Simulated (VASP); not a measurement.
# TiRh (P4/mmm) in VASP: further runs

TiRh is run at these levels: PBEsol; tasks: single point.

Everything below comes from runs of VASP 6.6.1. Logs are shortened: lines on timing, memory, paths and dates and some standing lists are left out, and cuts for length are marked.

### Step 1. The cell of the first run

It takes space group P4/mmm (No. 123, tetragonal). The conventional cell has a = 3.137 Å, b = 3.137 Å, c = 3.183 Å, α = 90.00°, β = 90.00°, γ = 90.00°. Ti (site symmetry 4/mmm) has 8 Rh at 2.73 Å and 6 Ti at 3.14 to 3.18 Å within 3.6 Å. Rh (site symmetry 4/mmm) has 8 Ti at 2.73 Å and 6 Rh at 3.14 to 3.18 Å within 3.6 Å.

### Step 2. Single point, PBEsol (strain +0.050 along x and y, -0.050 along z)

The input, INCAR:

```
SYSTEM = TiRh
PREC     = Accurate       ! precision mode
ENCUT    = 520            ! plane-wave cutoff, eV
EDIFF    = 1E-6           ! SCF threshold, eV
ISMEAR   = 0              ! smearing method
SIGMA    = 0.15           ! smearing width, eV
LREAL    = .FALSE.        ! projectors in reciprocal space
LASPH    = .TRUE.         ! aspherical terms in the spheres
NELM     = 60             ! most SCF steps
ALGO     = Fast           ! electronic algorithm
ISIF     = 2              ! what is computed and relaxed
LWAVE    = .FALSE.        ! write WAVECAR
LCHARG   = .FALSE.        ! write CHGCAR
GGA      = PS             ! functional
NBANDS   = 20             ! bands
```

The input, KPOINTS:

```
Automatic mesh
0
G
  16 16 14
  0 0 0
```

The input, POSCAR:

```
TiRh
1.0
    3.1374000000      0.0000000000      0.0000000000
    0.0000000000      3.1374000000      0.0000000000
    0.0000000000      0.0000000000      3.1825000000
Ti Rh
1 1
Direct
    0.5000000000      0.5000000000      0.5000000000
    0.0000000000      0.0000000000      0.0000000000
```

Potentials or basis: VASP PAW PBE potentials, release 64 (Ti_sv, Rh_pv).

Command:

```console
> cat potpaw_PBE.64/Ti_sv/POTCAR potpaw_PBE.64/Rh_pv/POTCAR > POTCAR
> mpirun -np 1 vasp_std > vasp.out
```

OUTCAR:

```text
SYSTEM = TiRh
   PREC = Accurate
   ENCUT = 520
   EDIFF = 1E-6
   ISMEAR = 0
   LREAL = .FALSE.
   LASPH = .TRUE.
   NELM = 60
   ISIF = 2
   GGA = PS

 ion  position               nearest neighbor table
   1  0.500  0.500  0.500-   2 2.73   2 2.73   2 2.73   2 2.73   2 2.73   2 2.73   2 2.73   2 2.73

   2  0.000  0.000  0.000-   1 2.73   1 2.73   1 2.73   1 2.73   1 2.73   1 2.73   1 2.73   1 2.73

  LATTYP: Found a simple tetragonal cell.
 ALAT       =     3.1374000000
 C/A-ratio  =     1.0143749602

  Lattice vectors:

 A1 = (   3.1374000000,   0.0000000000,   0.0000000000)
 A2 = (   0.0000000000,   3.1374000000,   0.0000000000)
 A3 = (   0.0000000000,   0.0000000000,   3.1825000000)

Analysis of symmetry for initial positions (statically):
=====================================================================
 Subroutine PRICEL returns:
 Original cell was already a primitive cell.

 Routine SETGRP: Setting up the symmetry group for a
 simple tetragonal supercell.

 Subroutine GETGRP returns: Found 16 space group operations
 (whereof 16 operations were pure point group operations)
 out of a pool of 16 trial point group operations.

The static configuration has the point symmetry D_4h.

Analysis of symmetry for dynamics (positions and initial velocities):
=====================================================================
 Subroutine PRICEL returns:
 Original cell was already a primitive cell.

 Routine SETGRP: Setting up the symmetry group for a
 simple tetragonal supercell.

 Subroutine GETGRP returns: Found 16 space group operations
 (whereof 16 operations were pure point group operations)
 out of a pool of 16 trial point group operations.

The dynamic configuration has the point symmetry D_4h.

 Subroutine INISYM returns: Found 16 space group operations
 (whereof 16 operations are pure point group operations),
 and found     1 'primitive' translations

----------------------------------------------------------------------------------------

                                     Primitive cell

  volume of cell :      31.3262

  direct lattice vectors                    reciprocal lattice vectors
     3.137400000  0.000000000  0.000000000     0.318735258  0.000000000  0.000000000
     0.000000000  3.137400000  0.000000000     0.000000000  0.318735258  0.000000000
     0.000000000  0.000000000  3.182500000     0.000000000  0.000000000  0.314218382

  length of vectors
     3.137400000  3.137400000  3.182500000     0.318735258  0.318735258  0.314218382

  position of ions in fractional coordinates (direct lattice)
     0.500000000  0.500000000  0.500000000
     0.000000000  0.000000000  0.000000000

  ion indices of the primitive-cell ions
   primitive index   ion index
                 1           1
                 2           2

----------------------------------------------------------------------------------------

 KPOINTS: Automatic mesh

Automatic generation of k-mesh.
 Grid dimensions read from file:
 generate k-points for:   16   16   14

 Generating k-lattice:

  Cartesian coordinates                     Fractional coordinates (reciprocal lattice)
     0.019920954  0.000000000  0.000000000     0.062500000  0.000000000  0.000000000
     0.000000000  0.019920954  0.000000000     0.000000000  0.062500000  0.000000000
     0.000000000  0.000000000  0.022444170     0.000000000  0.000000000  0.071428571

  Length of vectors
     0.019920954  0.019920954  0.022444170

  Shift w.r.t. Gamma in fractional coordinates (k-lattice)
     0.000000000  0.000000000  0.000000000

 Subroutine IBZKPT returns following result:
 ===========================================

 Found    360 irreducible k-points:

 Following reciprocal coordinates:
            Coordinates               Weight
  0.000000  0.000000  0.000000      1.000000
  0.062500  0.000000  0.000000      4.000000
  0.125000  0.000000  0.000000      4.000000
  0.187500  0.000000  0.000000      4.000000
  0.250000  0.000000  0.000000      4.000000
  0.312500  0.000000  0.000000      4.000000
[... 16 lines left out ...]
  0.437500  0.125000  0.000000      8.000000
  0.500000  0.125000  0.000000      4.000000
 [... further k-points ...]
   k-points           NKPTS =    360   k-points in BZ     NKDIM =    360   number of bands    NBANDS=     20
   number of dos      NEDOS =    301   number of ions     NIONS =      2
   total plane-waves  NPLWV =  13824
   dimension x,y,z NGX =    24 NGY =   24 NGZ =   24
   dimension x,y,z NGXF=    48 NGYF=   48 NGZF=   48
   ions per type =               1   1
   NGX,Y,Z   is equivalent  to a cutoff of  12.72, 12.72, 12.54 a.u.
   NGXF,Y,Z  is equivalent  to a cutoff of  25.43, 25.43, 25.07 a.u.
 SYSTEM =  TiRh
   PREC   = accura    normal or accurate (medium, high low for compatibility)
   ISTART =      0    job   : 0-new  1-cont  2-samecut
   ICHARG =      2    charge: 1-file 2-atom 10-const
   ISPIN  =      1    spin polarized calculation?
   LNONCOLLINEAR =      F non collinear calculations
   LSORBIT =      F    spin-orbit coupling
   LASPH  =      T    aspherical Exc in radial PAW
   ENCUT  =  520.0 eV  38.22 Ry    6.18 a.u.   5.83  5.83  5.92*2*pi/ulx,y,z
   NELM   =     60;   NELMIN=  2; NELMDL= -5     # of ELM steps
   EDIFF  = 0.1E-05   stopping-criterion for ELM
   LREAL  =      F    real-space projection
   EDIFFG = 0.1E-04   stopping-criterion for IOM
   NSW    =      0    number of steps for IOM
   IBRION =     -1    ionic relax: 0-MD 1-quasi-New 2-CG
   NFREE  =      0    steps in history (QN), initial steepest desc. (CG)
   ISIF   =      2    stress and relaxation
   ISYM   =      2    0-nonsym 1-usesym 2-fastsym
   POTIM  = 0.5000    time-step for ionic-motion
   TEBEG  =    0.0;   TEEND  =   0.0 temperature during run
   PSTRESS=    0.0 pullay stress
   NELECT =      27.0000    total number of electrons
   NUPDOWN=      -1.0000    fix difference up-down
   EMIN   =  10.00;   EMAX   =-10.00  energy-range for DOS
   EFERMI =   0.00;   METHOD = LEGACY
   ISMEAR =     0;   SIGMA  =   0.15  broadening in eV -4-tet -1-fermi 0-gaus
   EFERMI_NEDOS =   21; number of points for ismear=-14 and -15
   IALGO  =     68    algorithm
   IMIX   =      4    mixing-type and parameters
     AMIX     =   0.40;   BMIX     =  1.00
     AMIX_MAG =   1.60;   BMIX_MAG =  1.00
  volume/ion in A,a.u.               =      15.66       105.70
  Fermi-wavevector in a.u.,A,eV,Ry     =   1.557973  2.944143 33.025162  2.427281
  Thomas-Fermi vector in A             =   2.661546
   LORBIT       =      0    0 simple, 1 ext, 2 COOP (PROOUT), +10 PAW based schemes
   GGA     = PS    functional components
   LHFCALC =     F    Hartree Fock is set to
   AEXX    =    0.0000 exact exchange contribution
   IVDW    =     0    specifies the selected vdW correction
   LEPSILON=     F    determine dielectric tensor
   LRPA    =     F    only Hartree local field effects (RPA)
 non-spin polarized calculation
 RMM-DIIS sequential band-by-band and
 Gauss-broadening in eV      SIGMA  =   0.15
  energy-cutoff  :      520.00
  volume of cell :       31.33
 maximum number of plane-waves:       866
 NGX is ok and might be reduce to    24
   NGX = 11   NGY = 11   NGZ = 11

 number of electron      26.9999989 magnetization

 Free energy of the ion-electron system (eV)
  ---------------------------------------------------
  ext. energy  EPLUGINS =         0.00000000
  ---------------------------------------------------
  free energy    TOTEN  =       -17.83008293 eV

  energy without entropy =      -17.79538618  energy(sigma->0) =      -17.81273456

 E-fermi :  10.0195     XC(G=0): -12.7669

 val. band max:       10.0190127163   @ k =   0.5000   0.0625   0.1429
 cond. band min:      10.0195441590   @ k =   0.3750   0.1875   0.4286
 fundamental gap:      0.0005314427
 Fermi energy:        10.0194621578

 k-point     1 :       0.0000    0.0000    0.0000
  band No.  band energies     occupation
      1     -47.4197      2.00000
      2     -36.6092      2.00000
      3     -36.6092      2.00000
      4     -36.6091      2.00000
      5     -23.6594      2.00000
      6     -23.6485      2.00000
[... 12 lines left out ...]
     19      17.9880      0.00000
     20      18.4121      0.00000

 k-point     2 :       0.0625    0.0000    0.0000
  band No.  band energies     occupation
      1     -47.4192      2.00000
      2     -36.6119      2.00000
      3     -36.6089      2.00000
      4     -36.6088      2.00000
      5     -23.6592      2.00000
      6     -23.6557      2.00000
[... 12 lines left out ...]
     19      18.0910      0.00000
     20      18.1979      0.00000

 k-point     3 :       0.1250    0.0000    0.0000
  band No.  band energies     occupation
      1     -47.4176      2.00000
      2     -36.6197      2.00000
      3     -36.6080      2.00000
      4     -36.6078      2.00000
      5     -23.6763      2.00000
      6     -23.6586      2.00000
[... 12 lines left out ...]
     19      17.2517      0.00000
     20      18.7756      0.00000

 k-point     4 :       0.1875    0.0000    0.0000
  band No.  band energies     occupation
      1     -47.4153      2.00000
      2     -36.6312      2.00000
      3     -36.6066      2.00000
      4     -36.6064      2.00000
      5     -23.7070      2.00000
      6     -23.6576      2.00000
[... 12 lines left out ...]
     19      16.1890      0.00000
     20      19.6175      0.00000

 k-point     5 :       0.2500    0.0000    0.0000
  band No.  band energies     occupation
      1     -47.4126      2.00000
      2     -36.6448      2.00000
      3     -36.6050      2.00000
      4     -36.6048      2.00000
      5     -23.7431      2.00000
      6     -23.6565      2.00000
[... 12 lines left out ...]
     19      15.0969      0.00000
     20      20.6366      0.00000
[... 353 lines left out ...]
      6     -23.6684      2.00000
[... 12 lines left out ...]
     19      14.4879      0.00000
     20      20.4740      0.00000

 k-point    22 :       0.3750    0.1250    0.0000
  band No.  band energies     occupation
      1     -47.4050      2.00000
      2     -36.6699      2.00000
      3     -36.6138      2.00000
      4     -36.6007      2.00000
      5     -23.8043      2.00000
      6     -23.6667      2.00000
[... 12 lines left out ...]
     19      13.6344      0.00000
     20      21.3632      0.00000

 k-point    23 :       0.4375    0.1250    0.0000
  band No.  band energies     occupation
      1     -47.4033      2.00000
      2     -36.6777      2.00000
      3     -36.6130      2.00000
      4     -36.5998      2.00000
      5     -23.8238      2.00000
      6     -23.6656      2.00000
[... 12 lines left out ...]
     19      13.1135      0.00000
     20      22.1985      0.00000

 k-point    24 :       0.5000    0.1250    0.0000
  band No.  band energies     occupation
      1     -47.4028      2.00000
      2     -36.6804      2.00000
      3     -36.6128      2.00000
      4     -36.5995      2.00000
      5     -23.8307      2.00000
      6     -23.6653      2.00000
[... 12 lines left out ...]
     19      12.9498      0.00000
     20      22.7674      0.00000

 [... further k-points ...]
[... 5 lines left out ...]
  --------------------------------------------------------------------------------------
  -------------------------------------------------------------------------------------
  Total       -2.7203967     -2.7203967     -2.5821130      0.0000000     -0.0000000     -0.0000000
  in kB     -139.1344347   -139.1344347   -132.0619282      0.0000000     -0.0000000     -0.0000000
  external PRESSURE =    -136.7769325 kB  Pullay stress =       0.0000000 kB

 VOLUME and BASIS-vectors are now :
 -----------------------------------------------------------------------------
  energy-cutoff  :      520.00
  volume of cell :       31.33
      direct lattice vectors                 reciprocal lattice vectors
     3.137400000  0.000000000  0.000000000     0.318735258  0.000000000  0.000000000
     0.000000000  3.137400000  0.000000000     0.000000000  0.318735258  0.000000000
     0.000000000  0.000000000  3.182500000     0.000000000  0.000000000  0.314218382

 POSITION                                       TOTAL-FORCE (eV/Angst)
 -----------------------------------------------------------------------------------
      1.56870      1.56870      1.59125         0.000000      0.000000      0.000000
      0.00000      0.00000      0.00000         0.000000      0.000000      0.000000
 -----------------------------------------------------------------------------------
    total drift:                                0.000000      0.000000     -0.000000

  FREE ENERGIE OF THE ION-ELECTRON SYSTEM (eV)
  ---------------------------------------------------
  free  energy   TOTEN  =       -17.8300829290 eV

  energy  without entropy=      -17.7953861817  energy(sigma->0) =      -17.81273456
```

It took 2.1 min on 1 thread of Intel Xeon 6975P-C (Granite Rapids), shared host; peak memory 0.33 GiB.

Results:

* Free energy: -17.8301 eV
* Pressure: -13.7 GPa
* Band gap on the k mesh: zero (an odd number of electrons rules out a gap without spin polarisation)

Caveat: the cell differs from its parent crystal (strain +0.050 along x and y, -0.050 along z); the cell stands under tension; the PAW data sets were made with another functional, which shifts forces and pressure a little.

### Step 3. Single point, PBEsol (strain +0.050 along x and y, -0.025 along z)

The input, INCAR:

```
SYSTEM = TiRh
PREC     = Accurate       ! precision mode
ENCUT    = 520            ! plane-wave cutoff, eV
EDIFF    = 1E-7           ! SCF threshold, eV
ISMEAR   = 0              ! smearing method
SIGMA    = 0.15           ! smearing width, eV
LREAL    = .False.        ! projectors in reciprocal space
LASPH    = .True.         ! aspherical terms in the spheres
NELM     = 100            ! most SCF steps
ALGO     = Fast           ! electronic algorithm
ISIF     = 2              ! what is computed and relaxed
LWAVE    = .False.        ! write WAVECAR
LCHARG   = .False.        ! write CHGCAR
GGA      = PS             ! functional
NBANDS   = 20             ! bands
```

The input, KPOINTS:

```
regular mesh
0
Gamma
  16 16 14
  0 0 0
```

POSCAR: that of step 2 with these lines changed.

```diff
@@ -4,3 +4,3 @@
     0.0000000000      3.1374000000      0.0000000000
-    0.0000000000      0.0000000000      3.1825000000
+    0.0000000000      0.0000000000      3.2662500000
 Ti Rh
```

Potentials or basis: VASP PAW PBE potentials, release 64 (Ti_sv, Rh_pv).

Command:

```console
> cat potpaw_PBE.64/Ti_sv/POTCAR potpaw_PBE.64/Rh_pv/POTCAR > POTCAR
> mpirun -np 1 vasp_std > vasp.out
```

It took 2.9 min on 1 thread of Intel Xeon 6975P-C (Granite Rapids), shared host; peak memory 0.32 GiB.

It converged, with:

| Property | Result |
| --- | --- |
| Free energy | -17.7559 eV |
| Pressure | -17.2 GPa |
| Band gap on the k mesh | zero (an odd number of electrons rules out a gap without spin polarisation) |

Stress tensor (GPa, compression positive):
```
-17.90   0.00   0.00
  0.00 -17.90   0.00
  0.00   0.00 -15.83
```

Levels at points of the mesh, in eV from the Fermi level:
```tsv
k point	band 9	band 10	band 11	band 12	band 13	band 14	band 15	band 16	band 17	band 18
(0.00, 0.00, 0.00)	-4.72	-4.69	-2.21	-2.21	-1.98	0.55	0.87	2.20	2.24	2.24
(0.50, 0.00, 0.00)	-3.50	-3.33	-2.57	-2.37	-1.58	-0.92	0.09	0.35	0.57	1.36
(0.50, 0.50, 0.00)	-4.61	-3.50	-3.50	-0.69	0.14	0.80	0.80	1.33	2.23	2.46
(0.00, 0.00, 0.50)	-3.64	-3.54	-2.31	-2.31	-1.48	-1.04	0.05	0.41	0.41	1.46
(0.50, 0.00, 0.50)	-4.67	-3.22	-3.17	-0.89	-0.14	0.52	0.54	0.95	2.14	2.40
(0.50, 0.50, 0.50)	-3.68	-3.68	-1.74	-1.60	-1.60	-0.81	-0.65	2.11	2.27	7.51
```

Caveat: the cell differs from its parent crystal (strain +0.050 along x and y, -0.025 along z); the cell stands under tension; the PAW data sets were made with another functional, which shifts forces and pressure a little.

[end of part 1 of 2]
